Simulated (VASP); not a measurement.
# HfRu (Pm-3m) in VASP: further runs

One crystal, HfRu, is run at these levels: PBEsol; tasks: single point.

All numbers are computed with VASP 6.6.1; they aren't measurements. Logs are shortened: lines on timing, memory, paths and dates and some standing lists are left out, and cuts for length are marked.

## Step 1: Starting point

It takes space group Pm-3m (No. 221, cubic). Conventional cell: a = 3.233 Å, b = 3.233 Å, c = 3.233 Å, α = 90.00°, β = 90.00°, γ = 90.00°. Hf (site symmetry m-3m) has 8 Ru at 2.80 Å as nearest neighbours. Ru (site symmetry m-3m) has 8 Hf at 2.80 Å as nearest neighbours.

## Step 2: Single point, PBEsol

INCAR

```
SYSTEM = HfRu
PREC     = Accurate       ! precision mode
ENCUT    = 520            ! plane-wave cutoff, eV
EDIFF    = 1E-7           ! SCF threshold, eV
ISMEAR   = 1              ! smearing method
SIGMA    = 0.05           ! smearing width, eV
LREAL    = .FALSE.        ! projectors in reciprocal space
LASPH    = .TRUE.         ! aspherical terms in the spheres
NELM     = 60             ! most SCF steps
ALGO     = Normal         ! electronic algorithm
ISIF     = 2              ! what is computed and relaxed
LWAVE    = .FALSE.        ! write WAVECAR
LCHARG   = .FALSE.        ! write CHGCAR
GGA      = PS             ! functional
NBANDS   = 19             ! bands
```

KPOINTS

```
Automatic mesh
0
G
  9 9 9
  0 0 0
```

POSCAR

```
HfRu
1.0
    3.2330000000      0.0000000000      0.0000000000
    0.0000000000      3.2330000000      0.0000000000
    0.0000000000      0.0000000000      3.2330000000
Hf Ru
1 1
Direct
    0.0000000000      0.0000000000      0.0000000000
    0.5000000000      0.5000000000      0.5000000000
```

Potentials or basis: VASP PAW PBE potentials, release 64 (Hf_pv, Ru_pv).

Started as:

```
$ cat potpaw_PBE.64/Hf_pv/POTCAR potpaw_PBE.64/Ru_pv/POTCAR > POTCAR
$ mpirun -np 1 vasp_std > vasp.out
```

OUTCAR:

```text
SYSTEM = HfRu
   PREC = Accurate
   ENCUT = 520
   EDIFF = 1E-7
   ISMEAR = 1
   LREAL = .FALSE.
   LASPH = .TRUE.
   NELM = 60
   ISIF = 2
   GGA = PS

 ion  position               nearest neighbor table
   1  0.000  0.000  0.000-   2 2.80   2 2.80   2 2.80   2 2.80   2 2.80   2 2.80   2 2.80   2 2.80

   2  0.500  0.500  0.500-   1 2.80   1 2.80   1 2.80   1 2.80   1 2.80   1 2.80   1 2.80   1 2.80

  LATTYP: Found a simple cubic cell.
 ALAT       =     3.2330000000

  Lattice vectors:

 A1 = (   3.2330000000,   0.0000000000,   0.0000000000)
 A2 = (   0.0000000000,   3.2330000000,   0.0000000000)
 A3 = (   0.0000000000,   0.0000000000,   3.2330000000)

Analysis of symmetry for initial positions (statically):
=====================================================================
 Subroutine PRICEL returns:
 Original cell was already a primitive cell.

 Routine SETGRP: Setting up the symmetry group for a
 simple cubic supercell.

 Subroutine GETGRP returns: Found 48 space group operations
 (whereof 48 operations were pure point group operations)
 out of a pool of 48 trial point group operations.

The static configuration has the point symmetry O_h .

Analysis of symmetry for dynamics (positions and initial velocities):
=====================================================================
 Subroutine PRICEL returns:
 Original cell was already a primitive cell.

 Routine SETGRP: Setting up the symmetry group for a
 simple cubic supercell.

 Subroutine GETGRP returns: Found 48 space group operations
 (whereof 48 operations were pure point group operations)
 out of a pool of 48 trial point group operations.

The dynamic configuration has the point symmetry O_h .

 Subroutine INISYM returns: Found 48 space group operations
 (whereof 48 operations are pure point group operations),
 and found     1 'primitive' translations

----------------------------------------------------------------------------------------

                                     Primitive cell

  volume of cell :      33.7923

  direct lattice vectors                    reciprocal lattice vectors
     3.233000000  0.000000000  0.000000000     0.309310238  0.000000000  0.000000000
     0.000000000  3.233000000  0.000000000     0.000000000  0.309310238  0.000000000
     0.000000000  0.000000000  3.233000000     0.000000000  0.000000000  0.309310238

  length of vectors
     3.233000000  3.233000000  3.233000000     0.309310238  0.309310238  0.309310238

  position of ions in fractional coordinates (direct lattice)
     0.000000000  0.000000000  0.000000000
     0.500000000  0.500000000  0.500000000
[... 72 lines left out ...]
   LNONCOLLINEAR =      F non collinear calculations
   LSORBIT =      F    spin-orbit coupling
   LASPH  =      T    aspherical Exc in radial PAW
   ENCUT  =  520.0 eV  38.22 Ry    6.18 a.u.   6.01  6.01  6.01*2*pi/ulx,y,z
   NELM   =     60;   NELMIN=  2; NELMDL= -5     # of ELM steps
   EDIFF  = 0.1E-06   stopping-criterion for ELM
   LREAL  =      F    real-space projection
   EDIFFG = 0.1E-05   stopping-criterion for IOM
   NSW    =      0    number of steps for IOM
   IBRION =     -1    ionic relax: 0-MD 1-quasi-New 2-CG
   NFREE  =      0    steps in history (QN), initial steepest desc. (CG)
   ISIF   =      2    stress and relaxation
   ISYM   =      2    0-nonsym 1-usesym 2-fastsym
   POTIM  = 0.5000    time-step for ionic-motion
   TEBEG  =    0.0;   TEEND  =   0.0 temperature during run
   PSTRESS=    0.0 pullay stress
   NELECT =      24.0000    total number of electrons
   NUPDOWN=      -1.0000    fix difference up-down
   EMIN   =  10.00;   EMAX   =-10.00  energy-range for DOS
   EFERMI =   0.00;   METHOD = LEGACY
   ISMEAR =     1;   SIGMA  =   0.05  broadening in eV -4-tet -1-fermi 0-gaus
   EFERMI_NEDOS =   21; number of points for ismear=-14 and -15
   IALGO  =     38    algorithm
   IMIX   =      4    mixing-type and parameters
     AMIX     =   0.40;   BMIX     =  1.00
     AMIX_MAG =   1.60;   BMIX_MAG =  1.00
  volume/ion in A,a.u.               =      16.90       114.02
  Fermi-wavevector in a.u.,A,eV,Ry     =   1.460628  2.760186 29.027123  2.133433
  Thomas-Fermi vector in A             =   2.577055
   LORBIT       =      0    0 simple, 1 ext, 2 COOP (PROOUT), +10 PAW based schemes
   GGA     = PS    functional components
   LHFCALC =     F    Hartree Fock is set to
   AEXX    =    0.0000 exact exchange contribution
   IVDW    =     0    specifies the selected vdW correction
   LEPSILON=     F    determine dielectric tensor
   LRPA    =     F    only Hartree local field effects (RPA)
 non-spin polarized calculation
 Methfessel and Paxton  Order N= 1 SIGMA  =   0.05
  energy-cutoff  :      520.00
  volume of cell :       33.79
 maximum number of plane-waves:       931
   NGX = 13   NGY = 13   NGZ = 13

 number of electron      24.0000012 magnetization

 Free energy of the ion-electron system (eV)
  ---------------------------------------------------
  ext. energy  EPLUGINS =         0.00000000
  ---------------------------------------------------
  free energy    TOTEN  =       -22.23826036 eV

  energy without entropy =      -22.23809799  energy(sigma->0) =      -22.23820623

 E-fermi :   8.4343     XC(G=0): -12.8520

 val. band max:        8.4207445861   @ k =   0.3333   0.0000   0.0000
 cond. band min:       8.4654613506   @ k =   0.4444   0.4444   0.1111
 fundamental gap:      0.0447167645
 Fermi energy:         8.4343063327

 k-point     1 :       0.0000    0.0000    0.0000
  band No.  band energies     occupation
      1     -34.1590      2.00000
      2     -34.1590      2.00000
      3     -34.1590      2.00000
      4     -22.0275      2.00000
      5     -22.0275      2.00000
      6     -22.0275      2.00000
[... 505 lines left out ...]
      6     -22.0319      2.00000
[... 11 lines left out ...]
     18      15.4000      0.00000
     19      18.7977      0.00000

 [... further k-points ...]
[... 5 lines left out ...]
  --------------------------------------------------------------------------------------
  -------------------------------------------------------------------------------------
  Total       -1.2440331     -1.2440331     -1.2440331     -0.0000000     -0.0000000     -0.0000000
  in kB      -58.9828048    -58.9828048    -58.9828048     -0.0000000     -0.0000000     -0.0000000
  external PRESSURE =     -58.9828048 kB  Pullay stress =       0.0000000 kB

 VOLUME and BASIS-vectors are now :
 -----------------------------------------------------------------------------
  energy-cutoff  :      520.00
  volume of cell :       33.79
      direct lattice vectors                 reciprocal lattice vectors
     3.233000000  0.000000000  0.000000000     0.309310238  0.000000000  0.000000000
     0.000000000  3.233000000  0.000000000     0.000000000  0.309310238  0.000000000
     0.000000000  0.000000000  3.233000000     0.000000000  0.000000000  0.309310238

 POSITION                                       TOTAL-FORCE (eV/Angst)
 -----------------------------------------------------------------------------------
      0.00000      0.00000      0.00000         0.000000      0.000000      0.000000
      1.61650      1.61650      1.61650         0.000000      0.000000      0.000000
 -----------------------------------------------------------------------------------
    total drift:                                0.000000      0.000000     -0.000000

  FREE ENERGIE OF THE ION-ELECTRON SYSTEM (eV)
  ---------------------------------------------------
  free  energy   TOTEN  =       -22.2382603584 eV

  energy  without entropy=      -22.2380979869  energy(sigma->0) =      -22.23820623
```

OSZICAR:

```text
N       E                     dE             d eps       ncg     rms          rms(c)
DAV:   1     0.162634296795E+03    0.16263E+03   -0.14192E+04  1330   0.128E+03
DAV:   2    -0.191213622556E+02   -0.18176E+03   -0.17728E+03  1511   0.359E+02
DAV:   3    -0.232185029469E+02   -0.40971E+01   -0.40634E+01  1525   0.497E+01
DAV:   4    -0.232534731466E+02   -0.34970E-01   -0.34948E-01  1587   0.455E+00
DAV:   5    -0.232540859506E+02   -0.61280E-03   -0.61270E-03  1586   0.528E-01    0.646E+01
DAV:   6    -0.225286561525E+02    0.72543E+00   -0.27746E+00  1467   0.117E+01    0.321E+01
DAV:   7    -0.229275781393E+02   -0.39892E+00   -0.70572E+00  1439   0.120E+01    0.231E+01
DAV:   8    -0.222424162544E+02    0.68516E+00   -0.41487E+00  1411   0.108E+01    0.289E+00
DAV:   9    -0.222383786968E+02    0.40376E-02   -0.79344E-02  1516   0.213E+00    0.197E+00
DAV:  10    -0.222382680383E+02    0.11066E-03   -0.81229E-04  1668   0.193E-01    0.376E-01
DAV:  11    -0.222382715401E+02   -0.35018E-05   -0.16863E-04  1549   0.709E-02    0.309E-01
DAV:  12    -0.222382603821E+02    0.11158E-04   -0.41585E-05  1543   0.369E-02    0.268E-02
DAV:  13    -0.222382604595E+02   -0.77354E-07   -0.19234E-06  1643   0.918E-03    0.429E-03
DAV:  14    -0.222382603024E+02    0.15702E-06   -0.63076E-08   990   0.231E-03    0.750E-03
DAV:  15    -0.222382603584E+02   -0.55963E-07   -0.18772E-08   950   0.112E-03
   1 F= -.22238260E+02 E0= -.22238206E+02  d E =-.162372E-03
```

stdout:

```text
POSCAR found type information on POSCAR HfRu
 POSCAR found :  2 types and       2 ions
 scaLAPACK will be used
 -----------------------------------------------------------------------------
|                                                                             |
|                                                                             |
|     You enforced a specific xc type in the INCAR file but a different       |
|     I HOPE YOU KNOW WHAT YOU ARE DOING!                                     |
|                                                                             |
 -----------------------------------------------------------------------------

 LDA part: xc-table for (Slater+PW92), standard interpolation
 POSCAR, INCAR and KPOINTS ok, starting setup
 FFT: planning ... GRIDC
 FFT: planning ... GRID_SOFT
 FFT: planning ... GRID
 WAVECAR not read
 entering main loop
```

Run time: 11 s. Hardware: 1 thread of AMD EPYC 9R14 (Zen 4), shared host; peak memory 0.12 GiB.

Results:

| Quantity | Value |
| --- | --- |
| Free energy | -22.2383 eV |
| Pressure | -5.9 GPa |
| Band gap on the k mesh | none (metal or under the smearing width) |

Levels at points of the mesh, in eV from the Fermi level:
| k point | band 10 | band 11 | band 12 | band 13 | band 14 | band 15 |
| --- | --- | --- | --- | --- | --- | --- |
| (0.00, 0.00, 0.00) | -1.65 | -1.65 | -1.65 | 2.06 | 2.06 | 5.64 |

Caveat: the PAW data sets were made with another functional, which shifts forces and pressure a little.

## Step 3: Single point, PBEsol

INCAR

```
  PREC = Accurate
  ENCUT = 520
  EDIFF = 1E-6
  ISMEAR = 1
  SIGMA = 0.05
  LREAL = False
  LASPH = True
  NELM = 60
  ALGO = Normal
  ISIF = 2
  LWAVE = False
  LCHARG = False
  GGA = PS
  NBANDS = 19
```

KPOINTS

```
regular mesh
0
Gamma
  9 9 9
```

POSCAR is that of step 2.

Potentials or basis: VASP PAW PBE potentials, release 64 (Hf_pv, Ru_pv).

Started as:

```
$ cat potpaw_PBE.64/Hf_pv/POTCAR potpaw_PBE.64/Ru_pv/POTCAR > POTCAR
$ mpirun -np 1 vasp_std > vasp.out
```

Run time: 10 s. Hardware: 1 thread of AMD EPYC 9R14 (Zen 4), shared host; peak memory 0.12 GiB.

The run converged. Its results:

- Free energy: -22.2383 eV
- Pressure: -5.9 GPa
- Band gap on the k mesh: none (metal or under the smearing width)

Levels at points of the mesh, in eV from the Fermi level:
| k point | band 10 | band 11 | band 12 | band 13 | band 14 | band 15 |
| --- | --- | --- | --- | --- | --- | --- |
| (0.00, 0.00, 0.00) | -1.65 | -1.65 | -1.65 | 2.06 | 2.06 | 5.64 |

Caveat: the PAW data sets were made with another functional, which shifts forces and pressure a little. Spin-orbit coupling is left out, which matters for the levels of Hf.
